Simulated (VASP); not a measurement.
# Ti2CuSb3 (P-4m2) in VASP: a series of runs

Ti2CuSb3 is run at these levels: PBEsol; tasks: single point.

Everything below comes from runs of VASP 6.6.1. Logs are shortened: lines on timing, memory, paths and dates and some standing lists are left out, and cuts for length are marked.

**1. The cell of the first run**

It takes space group P-4m2 (No. 115, tetragonal). Conventional cell: a = 3.597 Å, b = 3.597 Å, c = 7.811 Å, α = 90.00°, β = 90.00°, γ = 90.00°. Within 3.6 Å of Ti (site symmetry 2mm) lie 7 Sb at 2.69 to 2.82 Å and 2 Cu at 2.73 Å and 4 Ti at 3.60 Å. Within 3.4 Å of Cu (site symmetry -4m2) lie 4 Sb at 2.54 Å and 4 Ti at 2.73 Å. Sb (site symmetry 2mm) has 5 Ti at 2.69 to 2.82 Å and 10 Sb at 3.19 to 3.60 Å and 2 Cu at 3.45 Å within 3.6 Å. Within 3.4 Å of Sb (site symmetry -4m2) lie 4 Cu at 2.54 Å and 4 Ti at 2.73 Å.

**2. Single point, PBEsol (volume scaled by 0.88, then relaxed in part)**

INCAR

```
SYSTEM = Ti2CuSb3
ALGO = Normal
EDIFF = 1E-6
ENCUT = 520
GGA = PS
ISIF = 2
ISMEAR = 0
LASPH = .TRUE.
LCHARG = .TRUE.
LELF = .TRUE.
LREAL = .FALSE.
LVHAR = .TRUE.
LWAVE = .FALSE.
NBANDS = 34
NELM = 80
PREC = Accurate
SIGMA = 0.1
```

KPOINTS

```
k-points
0
G
  10 10 6
  0 0 0
```

POSCAR

```
Ti2CuSb3
1.0
    3.5968080320      0.0000000000      0.0000000000
    0.0000000000      3.5968080320      0.0000000000
    0.0000000000      0.0000000000      7.8111043678
Ti Cu Sb
2 1 3
Direct
    0.0000000000      0.5000000000      0.7375719242
    0.5000000000      0.0000000000      0.2624280758
    0.0000000000      0.0000000000      0.0000000000
    0.0000000000      0.5000000000      0.3765272370
    0.5000000000      0.0000000000      0.6234727630
    0.5000000000      0.5000000000      0.0000000000
```

Potentials or basis: VASP PAW PBE potentials, release 64 (Ti_sv, Cu, Sb).

Launch:

```bash
$ cat potpaw_PBE.64/Ti_sv/POTCAR potpaw_PBE.64/Cu/POTCAR potpaw_PBE.64/Sb/POTCAR > POTCAR
$ mpirun -np 1 vasp_std > vasp.out
```

OUTCAR:

```text
SYSTEM = Ti2CuSb3
   EDIFF = 1E-6
   ENCUT = 520
   GGA = PS
   ISIF = 2
   ISMEAR = 0
   LASPH = .TRUE.
   LREAL = .FALSE.
   NELM = 80
   PREC = Accurate

 ion  position               nearest neighbor table
   1  0.000  0.500  0.738-   5 2.69   5 2.69   5 2.69   5 2.69   3 2.73   6 2.73   6 2.73   3 2.73
                             4 2.82
   2  0.500  0.000  0.262-   4 2.69   4 2.69   4 2.69   4 2.69   6 2.73   3 2.73   6 2.73   3 2.73
                             5 2.82
   3  0.000  0.000  0.000-   6 2.54   6 2.54   6 2.54   6 2.54   2 2.73   2 2.73   1 2.73   1 2.73

   4  0.000  0.500  0.377-   2 2.69   2 2.69   2 2.69   2 2.69   1 2.82   5 3.19   5 3.19   5 3.19
                             5 3.19   6 3.45   6 3.45
   5  0.500  0.000  0.623-   1 2.69   1 2.69   1 2.69   1 2.69   2 2.82   4 3.19   4 3.19   4 3.19
                             4 3.19   6 3.45   6 3.45
   6  0.500  0.500  0.000-   3 2.54   3 2.54   3 2.54   3 2.54   2 2.73   1 2.73   1 2.73   2 2.73
                             4 3.45   5 3.45   4 3.45   5 3.45

  LATTYP: Found a simple tetragonal cell.
 ALAT       =     3.5968080320
 C/A-ratio  =     2.1716767474

  Lattice vectors:

 A1 = (   3.5968080320,   0.0000000000,   0.0000000000)
 A2 = (   0.0000000000,   3.5968080320,   0.0000000000)
 A3 = (   0.0000000000,   0.0000000000,   7.8111043678)

Analysis of symmetry for initial positions (statically):
=====================================================================
 Subroutine PRICEL returns:
 Original cell was already a primitive cell.

 Routine SETGRP: Setting up the symmetry group for a
 simple tetragonal supercell.

 Subroutine GETGRP returns: Found  8 space group operations
 (whereof  8 operations were pure point group operations)
 out of a pool of 16 trial point group operations.

The static configuration has the point symmetry D_2d.

Analysis of symmetry for dynamics (positions and initial velocities):
=====================================================================
 Subroutine PRICEL returns:
 Original cell was already a primitive cell.

 Routine SETGRP: Setting up the symmetry group for a
 simple tetragonal supercell.

 Subroutine GETGRP returns: Found  8 space group operations
 (whereof  8 operations were pure point group operations)
 out of a pool of 16 trial point group operations.

The dynamic configuration has the point symmetry D_2d.

 Subroutine INISYM returns: Found  8 space group operations
 (whereof  8 operations are pure point group operations),
 and found     1 'primitive' translations

[... 102 lines left out ...]
   EDIFF  = 0.1E-05   stopping-criterion for ELM
   LREAL  =      F    real-space projection
   EDIFFG = 0.1E-04   stopping-criterion for IOM
   NSW    =      0    number of steps for IOM
   IBRION =     -1    ionic relax: 0-MD 1-quasi-New 2-CG
   NFREE  =      0    steps in history (QN), initial steepest desc. (CG)
   ISIF   =      2    stress and relaxation
   ISYM   =      2    0-nonsym 1-usesym 2-fastsym
   POTIM  = 0.5000    time-step for ionic-motion
   TEBEG  =    0.0;   TEEND  =   0.0 temperature during run
   PSTRESS=    0.0 pullay stress
   NELECT =      50.0000    total number of electrons
   NUPDOWN=      -1.0000    fix difference up-down
   EMIN   =  10.00;   EMAX   =-10.00  energy-range for DOS
   EFERMI =   0.00;   METHOD = LEGACY
   ISMEAR =     0;   SIGMA  =   0.10  broadening in eV -4-tet -1-fermi 0-gaus
   EFERMI_NEDOS =   21; number of points for ismear=-14 and -15
   IALGO  =     38    algorithm
   IMIX   =      4    mixing-type and parameters
     AMIX     =   0.40;   BMIX     =  1.00
     AMIX_MAG =   1.60;   BMIX_MAG =  1.00
  volume/ion in A,a.u.               =      16.84       113.66
  Fermi-wavevector in a.u.,A,eV,Ry     =   1.294839  2.446891 22.811645  1.676609
  Thomas-Fermi vector in A             =   2.426397
   LORBIT       =      0    0 simple, 1 ext, 2 COOP (PROOUT), +10 PAW based schemes
   GGA     = PS    functional components
   LHFCALC =     F    Hartree Fock is set to
   AEXX    =    0.0000 exact exchange contribution
   IVDW    =     0    specifies the selected vdW correction
   LEPSILON=     F    determine dielectric tensor
   LRPA    =     F    only Hartree local field effects (RPA)
 non-spin polarized calculation
 Gauss-broadening in eV      SIGMA  =   0.10
  energy-cutoff  :      520.00
  volume of cell :      101.05
 maximum number of plane-waves:      2772
 NGX is ok and might be reduce to    28
   NGX = 13   NGY = 13   NGZ = 29

 number of electron      49.9999992 magnetization

 Free energy of the ion-electron system (eV)
  ---------------------------------------------------
  ext. energy  EPLUGINS =         0.00000000
  ---------------------------------------------------
  free energy    TOTEN  =       -36.09871350 eV

  energy without entropy =      -36.07606341  energy(sigma->0) =      -36.08738845

 E-fermi :  10.9288     XC(G=0): -12.0132

 val. band max:       10.9270471336   @ k =   0.5000   0.2000   0.3333
 cond. band min:      10.9343420645   @ k =   0.2000   0.2000   0.1667
 fundamental gap:      0.0072949309
 Fermi energy:        10.9288065335

 k-point     1 :       0.0000    0.0000    0.0000
  band No.  band energies     occupation
      1     -45.3655      2.00000
      2     -45.3647      2.00000
      3     -21.8364      2.00000
      4     -21.8173      2.00000
      5     -21.8002      2.00000
      6     -21.8002      2.00000
[... 877 lines left out ...]
     33      14.8737      0.00000
     34      15.6357      0.00000

 [... further k-points ...]
[... 5 lines left out ...]
  --------------------------------------------------------------------------------------
  -------------------------------------------------------------------------------------
  Total       11.6061570     11.6061570     11.5936197      0.0000000      0.0000000     -0.0000000
  in kB      184.0145078    184.0145078    183.8157296      0.0000000      0.0000000     -0.0000000
  external PRESSURE =     183.9482484 kB  Pullay stress =       0.0000000 kB

 VOLUME and BASIS-vectors are now :
 -----------------------------------------------------------------------------
  energy-cutoff  :      520.00
  volume of cell :      101.05
      direct lattice vectors                 reciprocal lattice vectors
     3.596808032  0.000000000  0.000000000     0.278024290  0.000000000  0.000000000
     0.000000000  3.596808032  0.000000000     0.000000000  0.278024290  0.000000000
     0.000000000  0.000000000  7.811104368     0.000000000  0.000000000  0.128022870

 POSITION                                       TOTAL-FORCE (eV/Angst)
 -----------------------------------------------------------------------------------
      0.00000      1.79840      5.76125        -0.000000     -0.000000     -0.002485
      1.79840      0.00000      2.04985         0.000000     -0.000000      0.002485
      0.00000      0.00000      0.00000        -0.000000     -0.000000      0.000000
      0.00000      1.79840      2.94109        -0.000000     -0.000000     -0.014655
      1.79840      0.00000      4.87001        -0.000000      0.000000      0.014655
      1.79840      1.79840      0.00000        -0.000000      0.000000      0.000000
 -----------------------------------------------------------------------------------
    total drift:                                0.000000     -0.000000     -0.000000

  FREE ENERGIE OF THE ION-ELECTRON SYSTEM (eV)
  ---------------------------------------------------
  free  energy   TOTEN  =       -36.0987134984 eV

  energy  without entropy=      -36.0760634076  energy(sigma->0) =      -36.08738845
```

OSZICAR:

```text
N       E                     dE             d eps       ncg     rms          rms(c)
DAV:   1     0.520523994752E+03    0.52052E+03   -0.22381E+04  5736   0.165E+03
DAV:   2     0.219179337847E+02   -0.49861E+03   -0.48505E+03  5832   0.457E+02
DAV:   3    -0.335069140126E+02   -0.55425E+02   -0.52953E+02  8642   0.143E+02
DAV:   4    -0.400727273261E+02   -0.65658E+01   -0.64916E+01  9872   0.404E+01
DAV:   5    -0.404915922961E+02   -0.41886E+00   -0.41858E+00  7792   0.805E+00    0.212E+01
DAV:   6    -0.392906989921E+02    0.12009E+01   -0.65509E+01  8000   0.164E+02    0.114E+01
DAV:   7    -0.360859559941E+02    0.32047E+01   -0.20162E+01  8408   0.812E+01    0.535E+00
DAV:   8    -0.361258027586E+02   -0.39847E-01   -0.18737E+00  7518   0.940E+00    0.339E+00
DAV:   9    -0.361551859824E+02   -0.29383E-01   -0.41196E-01  9168   0.113E+01    0.195E+00
DAV:  10    -0.360992622566E+02    0.55924E-01   -0.33039E-01  7710   0.142E+01    0.538E-01
DAV:  11    -0.360987751172E+02    0.48714E-03   -0.40123E-02  8350   0.371E+00    0.176E-01
DAV:  12    -0.360987743076E+02    0.80959E-06   -0.40260E-03  8220   0.914E-01    0.981E-02
DAV:  13    -0.360987295670E+02    0.44741E-04   -0.78529E-04  9164   0.630E-01    0.426E-02
DAV:  14    -0.360987126618E+02    0.16905E-04   -0.13955E-04  8472   0.186E-01    0.187E-02
DAV:  15    -0.360987134984E+02   -0.83659E-06   -0.87259E-06  7804   0.215E-02
   1 F= -.36098713E+02 E0= -.36087388E+02  d E =-.226501E-01
```

stdout:

```text
POSCAR found type information on POSCAR TiCuSb
 POSCAR found :  3 types and       6 ions
 scaLAPACK will be used
 -----------------------------------------------------------------------------
|                                                                             |
|                                                                             |
|     You enforced a specific xc type in the INCAR file but a different       |
|     I HOPE YOU KNOW WHAT YOU ARE DOING!                                     |
|                                                                             |
 -----------------------------------------------------------------------------

 LDA part: xc-table for (Slater+PW92), standard interpolation
 POSCAR, INCAR and KPOINTS ok, starting setup
 FFT: planning ... GRIDC
 FFT: planning ... GRID_SOFT
 FFT: planning ... GRID
 WAVECAR not read
 entering main loop
```

Wall time 3.8 min (1 thread of Oxide Virtual Turin-like, shared host); peak memory 0.37 GiB.

Results:

```
Free energy            : -36.0987 eV
Pressure               : 18.4 GPa
Largest force          : 0.015 eV/Å
Band gap on the k mesh : zero (band 25 reaches 11.85 eV, above the bottom of band 26 at 9.41 eV)
```

Forces on the atoms (eV/Å):
```
Ti   0.000  0.000 -0.002
Ti   0.000  0.000  0.002
Cu   0.000  0.000  0.000
Sb   0.000  0.000 -0.015
Sb   0.000  0.000  0.015
Sb   0.000  0.000  0.000
```

Levels at points of the mesh, in eV from the Fermi level:
```tsv
k point	band 22	band 23	band 24	band 25	band 26	band 27	band 28	band 29
(0.00, 0.00, 0.00)	-1.11	-1.11	-0.91	0.82	0.82	1.01	1.26	1.27
(0.50, 0.00, 0.00)	-1.17	-0.85	-0.73	0.48	0.52	0.92	1.91	1.96
(0.50, 0.50, 0.00)	-2.44	-1.93	-1.93	-1.92	-1.46	-0.10	2.13	2.13
(0.00, 0.00, 0.50)	-1.29	-1.06	-0.49	0.68	1.23	1.29	1.32	1.32
(0.50, 0.00, 0.50)	-1.33	-1.28	-0.16	0.25	0.65	1.13	1.94	2.04
(0.50, 0.50, 0.50)	-2.51	-1.75	-1.63	-1.30	-1.30	-0.14	2.10	2.10
```

Caveat: the PAW data sets were made with another functional, which shifts forces and pressure a little; spin-orbit coupling is left out, which moves the levels of the heavy elements.

**3. Single point, PBEsol (volume scaled by 0.91, then relaxed in part)**

INCAR

```
SYSTEM = Ti2CuSb3
  PREC = Accurate
  ENCUT = 520
  EDIFF = 1E-7
  ISMEAR = 0
  SIGMA = 0.1
  LREAL = .FALSE.
  LASPH = .TRUE.
  NELM = 80
  ALGO = Normal
  ISIF = 2
  LWAVE = .FALSE.
  LCHARG = .TRUE.
  GGA = PS
  LELF = .TRUE.
  LVHAR = .TRUE.
  NBANDS = 34
```

KPOINTS

```
regular mesh
0
G
  10 10 6
  0 0 0
```

POSCAR

```
Ti2CuSb3
1.0
    3.6357232275      0.0000000000      0.0000000000
    0.0000000000      3.6357232275      0.0000000000
    0.0000000000      0.0000000000      7.9054036523
Ti Cu Sb
2 1 3
Direct
    0.0000000000      0.5000000000      0.7376162869
    0.5000000000      0.0000000000      0.2623837131
    0.0000000000      0.0000000000      0.0000000000
    0.0000000000      0.5000000000      0.3763835869
    0.5000000000      0.0000000000      0.6236164131
    0.5000000000      0.5000000000      0.0000000000
```

Potentials or basis: VASP PAW PBE potentials, release 64 (Ti_sv, Cu, Sb).

Launch:

```bash
$ cat potpaw_PBE.64/Ti_sv/POTCAR potpaw_PBE.64/Cu/POTCAR potpaw_PBE.64/Sb/POTCAR > POTCAR
$ mpirun -np 1 vasp_std > vasp.out
```

OUTCAR:

```text
SYSTEM = Ti2CuSb3
   PREC = Accurate
   ENCUT = 520
   EDIFF = 1E-7
   ISMEAR = 0
   LREAL = .FALSE.
   LASPH = .TRUE.
   NELM = 80
   ISIF = 2
   GGA = PS

 ion  position               nearest neighbor table
   1  0.000  0.500  0.738-   5 2.72   5 2.72   5 2.72   5 2.72   3 2.76   6 2.76   6 2.76   3 2.76
                             4 2.86
   2  0.500  0.000  0.262-   4 2.72   4 2.72   4 2.72   4 2.72   6 2.76   3 2.76   6 2.76   3 2.76
                             5 2.86
   3  0.000  0.000  0.000-   6 2.57   6 2.57   6 2.57   6 2.57   2 2.76   2 2.76   1 2.76   1 2.76

   4  0.000  0.500  0.376-   2 2.72   2 2.72   2 2.72   2 2.72   1 2.86   5 3.23   5 3.23   5 3.23
                             5 3.23   6 3.49   6 3.49
   5  0.500  0.000  0.624-   1 2.72   1 2.72   1 2.72   1 2.72   2 2.86   4 3.23   4 3.23   4 3.23
                             4 3.23   6 3.49   6 3.49
   6  0.500  0.500  0.000-   3 2.57   3 2.57   3 2.57   3 2.57   2 2.76   1 2.76   1 2.76   2 2.76
                             4 3.49   5 3.49   4 3.49   5 3.49

  LATTYP: Found a simple tetragonal cell.
 ALAT       =     3.6357232275
 C/A-ratio  =     2.1743689378

  Lattice vectors:

 A1 = (   3.6357232275,   0.0000000000,   0.0000000000)
 A2 = (   0.0000000000,   3.6357232275,   0.0000000000)
 A3 = (   0.0000000000,   0.0000000000,   7.9054036523)

Analysis of symmetry for initial positions (statically):
=====================================================================
 Subroutine PRICEL returns:
 Original cell was already a primitive cell.

 Routine SETGRP: Setting up the symmetry group for a
 simple tetragonal supercell.

 Subroutine GETGRP returns: Found  8 space group operations
 (whereof  8 operations were pure point group operations)
 out of a pool of 16 trial point group operations.

The static configuration has the point symmetry D_2d.

Analysis of symmetry for dynamics (positions and initial velocities):
=====================================================================
 Subroutine PRICEL returns:
 Original cell was already a primitive cell.

[... 134 lines left out ...]
     AMIX     =   0.40;   BMIX     =  1.00
     AMIX_MAG =   1.60;   BMIX_MAG =  1.00
  volume/ion in A,a.u.               =      17.42       117.53
  Fermi-wavevector in a.u.,A,eV,Ry     =   1.280451  2.419701 22.307494  1.639555
  Thomas-Fermi vector in A             =   2.412878
   LORBIT       =      0    0 simple, 1 ext, 2 COOP (PROOUT), +10 PAW based schemes
   GGA     = PS    functional components
   LHFCALC =     F    Hartree Fock is set to
   AEXX    =    0.0000 exact exchange contribution
   IVDW    =     0    specifies the selected vdW correction
   LEPSILON=     F    determine dielectric tensor
   LRPA    =     F    only Hartree local field effects (RPA)
 non-spin polarized calculation
 Gauss-broadening in eV      SIGMA  =   0.10
  energy-cutoff  :      520.00
  volume of cell :      104.50
 maximum number of plane-waves:      2848
 NGX is ok and might be reduce to    28
   NGX = 13   NGY = 13   NGZ = 29

 number of electron      50.0000017 magnetization

 Free energy of the ion-electron system (eV)
  ---------------------------------------------------
  ext. energy  EPLUGINS =         0.00000000
  ---------------------------------------------------
  free energy    TOTEN  =       -36.42858701 eV

  energy without entropy =      -36.40474620  energy(sigma->0) =      -36.41666660

 E-fermi :  10.4608     XC(G=0): -11.8474

 val. band max:       10.4604414654   @ k =   0.5000   0.2000   0.3333
 cond. band min:      10.4624019619   @ k =   0.2000   0.0000   0.0000
 fundamental gap:      0.0019604965
 Fermi energy:        10.4608010216

 k-point     1 :       0.0000    0.0000    0.0000
  band No.  band energies     occupation
      1     -45.9337      2.00000
      2     -45.9331      2.00000
      3     -22.3872      2.00000
      4     -22.3718      2.00000
      5     -22.3601      2.00000
      6     -22.3601      2.00000
[... 877 lines left out ...]
     33      14.2332      0.00000
     34      14.9513      0.00000

 [... further k-points ...]
[... 5 lines left out ...]
  --------------------------------------------------------------------------------------
  -------------------------------------------------------------------------------------
  Total        8.1732631      8.1732631      8.1455312      0.0000000      0.0000000      0.0000000
  in kB      125.3142284    125.3142284    124.8890361      0.0000000      0.0000000      0.0000000
  external PRESSURE =     125.1724976 kB  Pullay stress =       0.0000000 kB

 VOLUME and BASIS-vectors are now :
 -----------------------------------------------------------------------------
  energy-cutoff  :      520.00
  volume of cell :      104.50
      direct lattice vectors                 reciprocal lattice vectors
     3.635723228  0.000000000  0.000000000     0.275048439  0.000000000  0.000000000
     0.000000000  3.635723228  0.000000000     0.000000000  0.275048439  0.000000000
     0.000000000  0.000000000  7.905403652     0.000000000  0.000000000  0.126495755

 POSITION                                       TOTAL-FORCE (eV/Angst)
 -----------------------------------------------------------------------------------
      0.00000      1.81786      5.83115        -0.000000      0.000000     -0.000876
      1.81786      0.00000      2.07425         0.000000      0.000000      0.000876
      0.00000      0.00000      0.00000        -0.000000      0.000000      0.000000
      0.00000      1.81786      2.97546        -0.000000      0.000000     -0.012664
      1.81786      0.00000      4.92994        -0.000000      0.000000      0.012664
      1.81786      1.81786      0.00000        -0.000000     -0.000000      0.000000
 -----------------------------------------------------------------------------------
    total drift:                                0.000000      0.000000     -0.000000

  FREE ENERGIE OF THE ION-ELECTRON SYSTEM (eV)
  ---------------------------------------------------
  free  energy   TOTEN  =       -36.4285870066 eV

  energy  without entropy=      -36.4047462012  energy(sigma->0) =      -36.41666660
```

Run time: 5.7 min. Hardware: 1 thread of Oxide Virtual Turin-like, shared host; peak memory 0.38 GiB.

Results:

- Free energy: -36.4286 eV
- Pressure: 12.5 GPa
- Largest force: 0.013 eV/Å
- Band gap on the k mesh: zero (band 25 reaches 11.33 eV, above the bottom of band 26 at 8.98 eV)

Forces in eV/Å, atoms in the order of the input:
```
Ti   0.000  0.000 -0.001
Ti   0.000  0.000  0.001
Cu   0.000  0.000  0.000
Sb   0.000  0.000 -0.013
Sb   0.000  0.000  0.013
Sb   0.000  0.000  0.000
```

Caveat: the PAW data sets were made with another functional, which shifts forces and pressure a little; spin-orbit coupling is left out, which moves the levels of the heavy elements.

[end of part 1 of 2]
